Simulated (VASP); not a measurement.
# Sn4SF6 (R3) in VASP: single point with PBEsol

Aim: the single point of Sn4SF6 with PBEsol.

Program: VASP 6.6.1. These are calculated values, not measurements. Logs are shortened: lines on timing, memory, paths and dates and some standing lists are left out, and cuts for length are marked.

## Step 1: The cell of the first run

Symmetry: R3, No. 146, trigonal system. Conventional cell: a = 8.855 Å, b = 8.855 Å, c = 9.890 Å, α = 90.00°, β = 90.00°, γ = 120.00°. Sn (site symmetry 1) has 3 F at 2.14 to 2.70 Å and 1 S at 2.68 Å within 2.8 Å. Sn (site symmetry 3) has 6 F at 2.21 to 2.64 Å within 2.9 Å. S (site symmetry 3) has 6 Sn at 2.68 to 3.53 Å and 9 F at 3.36 to 3.55 Å within 3.6 Å. F (site symmetry 1) has 3 Sn at 2.14 to 2.70 Å within 2.8 Å. Within 3.4 Å of F (site symmetry 1) lie 3 Sn at 2.21 to 3.03 Å and 6 F at 2.93 to 3.29 Å and 1 S at 3.36 Å.

## Step 2: Single point, PBEsol

File INCAR:

```
PREC = Accurate
ENCUT = 910
EDIFF = 1E-6
ISMEAR = 0
SIGMA = 0.01
LREAL = F
LASPH = T
NELM = 120
ALGO = Normal
ISIF = 2
LWAVE = F
LCHARG = T
GGA = PS
LELF = T
LVHAR = T
NBANDS = 63
GGA_COMPAT = F
```

File KPOINTS:

```
regular mesh
0
Gamma
  3 3 3
```

File POSCAR:

```
Sn4SF6
1.0
    4.4275870000      2.5562680000      3.2967570000
   -4.4275870000      2.5562680000      3.2967570000
    0.0000000000     -5.1125370000      3.2967570000
Sn S F
4 1 6
Direct
    0.4991140000      0.0076340000      0.0047530000
    0.0047530000      0.4991140000      0.0076340000
    0.0076340000      0.0047530000      0.4991140000
    0.5094210000      0.5094210000      0.5094210000
    0.0797620000      0.0797620000      0.0797620000
    0.6105210000      0.8671000000      0.3024210000
    0.3024210000      0.6105210000      0.8671000000
    0.8671000000      0.3024210000      0.6105210000
    0.3290790000      0.1983030000      0.5835010000
    0.5835010000      0.3290790000      0.1983030000
    0.1983030000      0.5835010000      0.3290790000
```

Potentials or basis: VASP PAW PBE potentials, release 64 (Sn_d, S, F_h).

On the command line:

```
> cat potpaw_PBE.64/Sn_d/POTCAR potpaw_PBE.64/S/POTCAR potpaw_PBE.64/F_h/POTCAR > POTCAR
> mpirun -np 1 vasp_std > vasp.out
```

OUTCAR:

```text
PREC = Accurate
   ENCUT = 910
   EDIFF = 1E-6
   ISMEAR = 0
   LREAL = F
   LASPH = T
   NELM = 120
   ISIF = 2
   GGA = PS

 ion  position               nearest neighbor table
   1  0.499  0.008  0.005-   6 2.14  10 2.24   5 2.68
   2  0.005  0.499  0.008-   7 2.14  11 2.24   5 2.68
   3  0.008  0.005  0.499-   8 2.14   9 2.24   5 2.68
   4  0.509  0.509  0.509-   9 2.21  11 2.21  10 2.21   6 2.64   7 2.64   8 2.64
   5  0.080  0.080  0.080-   3 2.68   1 2.68   2 2.68
   6  0.611  0.867  0.302-   1 2.14   4 2.64
   7  0.302  0.611  0.867-   2 2.14   4 2.64
   8  0.867  0.302  0.611-   3 2.14   4 2.64
   9  0.329  0.198  0.584-   4 2.21   3 2.24
  10  0.584  0.329  0.198-   4 2.21   1 2.24
  11  0.198  0.584  0.329-   4 2.21   2 2.24

  LATTYP: Found a trigonal (rhomboedric) cell.
 ALAT       =     6.0833084168
 COS(alpha) =    -0.0594598157

  Lattice vectors:

 A1 = (   4.4275870000,   2.5562680000,   3.2967570000)
 A2 = (  -4.4275870000,   2.5562680000,   3.2967570000)
 A3 = (   0.0000000000,  -5.1125370000,   3.2967570000)

Analysis of symmetry for initial positions (statically):
=====================================================================
 Subroutine PRICEL returns:
 Original cell was already a primitive cell.

 Routine SETGRP: Setting up the symmetry group for a
 trigonal (rhombohedral) supercell.

 Subroutine GETGRP returns: Found  3 space group operations
 (whereof  3 operations were pure point group operations)
 out of a pool of 12 trial point group operations.

The static configuration has the point symmetry C_3 .

Analysis of symmetry for dynamics (positions and initial velocities):
=====================================================================
 Subroutine PRICEL returns:
 Original cell was already a primitive cell.

 Routine SETGRP: Setting up the symmetry group for a
 trigonal (rhombohedral) supercell.

 Subroutine GETGRP returns: Found  3 space group operations
 (whereof  3 operations were pure point group operations)
 out of a pool of 12 trial point group operations.

The dynamic configuration has the point symmetry C_3 .

 Subroutine INISYM returns: Found  3 space group operations
 (whereof  3 operations are pure point group operations),
 and found     1 'primitive' translations

----------------------------------------------------------------------------------------

                                     Primitive cell

  volume of cell :     223.8782

  direct lattice vectors                    reciprocal lattice vectors
     4.427587000  2.556268000  3.296757000     0.112928329  0.065199206  0.101109471
    -4.427587000  2.556268000  3.296757000    -0.112928329  0.065199206  0.101109471
     0.000000000 -5.112537000  3.296757000     0.000000000 -0.130398413  0.101109451

  length of vectors
     6.083308265  6.083308265  6.083308417     0.165005663  0.165005663  0.165005658

  position of ions in fractional coordinates (direct lattice)
     0.499114000  0.007634000  0.004753000
     0.004753000  0.499114000  0.007634000
     0.007634000  0.004753000  0.499114000
     0.509421000  0.509421000  0.509421000
     0.079762000  0.079762000  0.079762000
     0.610521000  0.867100000  0.302421000
     0.302421000  0.610521000  0.867100000
     0.867100000  0.302421000  0.610521000
     0.329079000  0.198303000  0.583501000
     0.583501000  0.329079000  0.198303000
     0.198303000  0.583501000  0.329079000

  ion indices of the primitive-cell ions
   primitive index   ion index
                 1           1
                 2           2
                 3           3
                 4           4
                 5           5
                 6           6
                 7           7
                 8           8
                 9           9
                10          10
                11          11

----------------------------------------------------------------------------------------

 KPOINTS: regular mesh

Automatic generation of k-mesh.
 Grid dimensions read from file:
 generate k-points for:    3    3    3

 Generating k-lattice:

  Cartesian coordinates                     Fractional coordinates (reciprocal lattice)
     0.037642776  0.021733069  0.033703157     0.333333333  0.000000000  0.000000000
    -0.037642776  0.021733069  0.033703157     0.000000000  0.333333333  0.000000000
     0.000000000 -0.043466138  0.033703150    -0.000000000 -0.000000000  0.333333333

  Length of vectors
     0.055001888  0.055001888  0.055001886

  Shift w.r.t. Gamma in fractional coordinates (k-lattice)
     0.000000000  0.000000000  0.000000000

 Subroutine IBZKPT returns following result:
 ===========================================

 Found      6 irreducible k-points:

 Following reciprocal coordinates:
            Coordinates               Weight
  0.000000  0.000000  0.000000      1.000000
  0.333333  0.000000  0.000000      6.000000
  0.333333  0.333333  0.000000      6.000000
 -0.333333  0.333333  0.000000      6.000000
  0.333333  0.333333  0.333333      2.000000
 -0.333333  0.333333  0.333333      6.000000
   k-points           NKPTS =      6   k-points in BZ     NKDIM =      6   number of bands    NBANDS=     63
   number of dos      NEDOS =    301   number of ions     NIONS =     11
   total plane-waves  NPLWV = 216000
   dimension x,y,z NGX =    60 NGY =   60 NGZ =   60
   dimension x,y,z NGXF=   120 NGYF=  120 NGZF=  120
   ions per type =               4   1   6
   NGX,Y,Z   is equivalent  to a cutoff of  16.40, 16.40, 16.40 a.u.
   NGXF,Y,Z  is equivalent  to a cutoff of  32.79, 32.79, 32.79 a.u.
 SYSTEM =  unknown system
   PREC   = accura    normal or accurate (medium, high low for compatibility)
   ISTART =      0    job   : 0-new  1-cont  2-samecut
   ICHARG =      2    charge: 1-file 2-atom 10-const
   ISPIN  =      1    spin polarized calculation?
   LNONCOLLINEAR =      F non collinear calculations
   LSORBIT =      F    spin-orbit coupling
   LASPH  =      T    aspherical Exc in radial PAW
   ENCUT  =  910.0 eV  66.88 Ry    8.18 a.u.  14.96 14.96 14.96*2*pi/ulx,y,z
   NELM   =    120;   NELMIN=  2; NELMDL= -5     # of ELM steps
   EDIFF  = 0.1E-05   stopping-criterion for ELM
   LREAL  =      F    real-space projection
   EDIFFG = 0.1E-04   stopping-criterion for IOM
   NSW    =      0    number of steps for IOM
   IBRION =     -1    ionic relax: 0-MD 1-quasi-New 2-CG
   NFREE  =      0    steps in history (QN), initial steepest desc. (CG)
   ISIF   =      2    stress and relaxation
   ISYM   =      2    0-nonsym 1-usesym 2-fastsym
   POTIM  = 0.5000    time-step for ionic-motion
   TEBEG  =    0.0;   TEEND  =   0.0 temperature during run
   PSTRESS=    0.0 pullay stress
   NELECT =     104.0000    total number of electrons
   NUPDOWN=      -1.0000    fix difference up-down
   EMIN   =  10.00;   EMAX   =-10.00  energy-range for DOS
   EFERMI =   0.00;   METHOD = LEGACY
   ISMEAR =     0;   SIGMA  =   0.01  broadening in eV -4-tet -1-fermi 0-gaus
   EFERMI_NEDOS =   21; number of points for ismear=-14 and -15
   IALGO  =     38    algorithm
   IMIX   =      4    mixing-type and parameters
     AMIX     =   0.40;   BMIX     =  1.00
     AMIX_MAG =   1.60;   BMIX_MAG =  1.00
  volume/ion in A,a.u.               =      20.35       137.35
  Fermi-wavevector in a.u.,A,eV,Ry     =   1.267891  2.395967 21.872024  1.607548
  Thomas-Fermi vector in A             =   2.401015
   LORBIT       =      0    0 simple, 1 ext, 2 COOP (PROOUT), +10 PAW based schemes
   GGA     = PS    functional components
   LHFCALC =     F    Hartree Fock is set to
   AEXX    =    0.0000 exact exchange contribution
   IVDW    =     0    specifies the selected vdW correction
   LEPSILON=     F    determine dielectric tensor
   LRPA    =     F    only Hartree local field effects (RPA)
 non-spin polarized calculation
 Gauss-broadening in eV      SIGMA  =   0.01
  energy-cutoff  :      910.00
  volume of cell :      223.88
 maximum number of plane-waves:     13987
   NGX = 29   NGY = 29   NGZ = 29

 number of electron     104.0000008 magnetization

 Free energy of the ion-electron system (eV)
  ---------------------------------------------------
  ext. energy  EPLUGINS =         0.00000000
  ---------------------------------------------------
  free energy    TOTEN  =       -53.63925486 eV

  energy without entropy =      -53.63925486  energy(sigma->0) =      -53.63925486

 E-fermi :   2.7754     XC(G=0):  -9.1634

 val. band max:        2.6547213151   @ k =  -0.3333   0.3333   0.3333
 cond. band min:       5.3685600066   @ k =  -0.3333   0.3333   0.3333
 fundamental gap:      2.7138386915
 Fermi energy:         2.7754268766

 k-point     1 :       0.0000    0.0000    0.0000
  band No.  band energies     occupation
      1     -19.9055      2.00000
      2     -19.8526      2.00000
      3     -19.8526      2.00000
      4     -19.5341      2.00000
      5     -19.5341      2.00000
      6     -19.5104      2.00000
[... 55 lines left out ...]
     62       8.9705      0.00000
     63       8.9706      0.00000

 k-point     2 :       0.3333    0.0000    0.0000
  band No.  band energies     occupation
      1     -19.8891      2.00000
      2     -19.8526      2.00000
      3     -19.8473      2.00000
      4     -19.5444      2.00000
      5     -19.5364      2.00000
      6     -19.5250      2.00000
[... 55 lines left out ...]
     62       8.7759      0.00000
     63       9.1713      0.00000

 k-point     3 :       0.3333    0.3333    0.0000
  band No.  band energies     occupation
      1     -19.8780      2.00000
      2     -19.8503      2.00000
      3     -19.8473      2.00000
      4     -19.5461      2.00000
      5     -19.5415      2.00000
      6     -19.5337      2.00000
[... 55 lines left out ...]
     62       8.6080      0.00000
     63       9.1393      0.00000

 k-point     4 :      -0.3333    0.3333    0.0000
  band No.  band energies     occupation
      1     -19.8807      2.00000
      2     -19.8507      2.00000
      3     -19.8476      2.00000
      4     -19.5445      2.00000
      5     -19.5414      2.00000
      6     -19.5311      2.00000
[... 55 lines left out ...]
     62       8.7826      0.00000
     63       9.0640      0.00000

 k-point     5 :       0.3333    0.3333    0.3333
  band No.  band energies     occupation
      1     -19.8744      2.00000
      2     -19.8493      2.00000
      3     -19.8474      2.00000
      4     -19.5444      2.00000
      5     -19.5437      2.00000
      6     -19.5363      2.00000
[... 55 lines left out ...]
     62       9.0116      0.00000
     63       9.0382      0.00000

 k-point     6 :      -0.3333    0.3333    0.3333
  band No.  band energies     occupation
      1     -19.8783      2.00000
      2     -19.8517      2.00000
      3     -19.8478      2.00000
      4     -19.5451      2.00000
      5     -19.5414      2.00000
      6     -19.5293      2.00000
[... 55 lines left out ...]
     62       8.7484      0.00000
     63       9.3256      0.00000

------------------------ aborting loop because EDIFF is reached ----------------------------------------

  FORCE on cell =-STRESS in cart. coord.  units (eV):
  Direction    XX          YY          ZZ          XY          YZ          ZX
  --------------------------------------------------------------------------------------
  -------------------------------------------------------------------------------------
  Total       -4.1812186     -4.1812179     -4.5086349     -0.0000005      0.0000005      0.0000000
  in kB      -29.9227654    -29.9227604    -32.2659104     -0.0000032      0.0000033      0.0000000
  external PRESSURE =     -30.7038121 kB  Pullay stress =       0.0000000 kB

 VOLUME and BASIS-vectors are now :
 -----------------------------------------------------------------------------
  energy-cutoff  :      910.00
  volume of cell :      223.88
      direct lattice vectors                 reciprocal lattice vectors
     4.427587000  2.556268000  3.296757000     0.112928329  0.065199206  0.101109471
    -4.427587000  2.556268000  3.296757000    -0.112928329  0.065199206  0.101109471
     0.000000000 -5.112537000  3.296757000     0.000000000 -0.130398413  0.101109451

 POSITION                                       TOTAL-FORCE (eV/Angst)
 -----------------------------------------------------------------------------------
      2.17607      1.27108      1.68629        -0.051900     -0.253434      0.180253
     -2.18883      1.24899      1.68629         0.245430      0.081771      0.180253
      0.01276     -2.52007      1.68629        -0.193531      0.171664      0.180253
      0.00000     -0.00000      5.03831         0.000000      0.000000     -0.322916
      0.00000     -0.00000      0.78887         0.000000     -0.000000      0.064141
     -1.13603      2.23106      5.86837        -0.094637      0.122120     -0.074733
     -1.36414     -2.09936      5.86837        -0.058441     -0.143018     -0.074733
      2.50017     -0.13170      5.86837         0.153078      0.020898     -0.074733
      0.57902     -1.63504      3.66231        -0.090296      0.044393     -0.019262
      1.12648      1.31897      3.66231         0.006703     -0.100395     -0.019262
     -1.70550      0.31607      3.66231         0.083593      0.056002     -0.019262
 -----------------------------------------------------------------------------------
    total drift:                                0.000006     -0.000000     -0.005031

  FREE ENERGIE OF THE ION-ELECTRON SYSTEM (eV)
  ---------------------------------------------------
  free  energy   TOTEN  =       -53.6392548580 eV

  energy  without entropy=      -53.6392548580  energy(sigma->0) =      -53.63925486
```

Run time: 4.6 min. Hardware: 1 thread of AMD EPYC 7R43 (Zen 3), shared host; peak memory 0.52 GiB.

Results:

| Property | Result |
| --- | --- |
| Free energy | -53.6393 eV |
| Pressure | -3.1 GPa |
| Largest force | 0.323 eV/Å |
| Band gap on the k mesh | 2.71 eV |

Forces in eV/Å, atoms in the order of the input:
```
Sn  -0.052 -0.253  0.180
Sn   0.245  0.082  0.180
Sn  -0.194  0.172  0.180
Sn   0.000  0.000 -0.323
S    0.000  0.000  0.064
F   -0.095  0.122 -0.075
F   -0.058 -0.143 -0.075
F    0.153  0.021 -0.075
F   -0.090  0.044 -0.019
F    0.007 -0.100 -0.019
F    0.084  0.056 -0.019
```

Levels at points of the mesh, in eV from the valence-band top:
```tsv
k point	band 50	band 51	band 52	band 53	band 54	band 55
(0.00, 0.00, 0.00)	-0.69	-0.69	-0.22	3.31	3.31	3.35
```

Caveat: the cutoff is under 1.25 times the usual one of these potentials, so pressure, stress and relaxed cells hold a basis-set (Pulay) error; the cell stands under tension; the PAW data sets were made with another functional, which shifts forces and pressure a little; spin-orbit coupling is left out, which moves the levels of the heavy elements; an odd mesh through Γ misses points on the zone boundary, where band edges can lie.
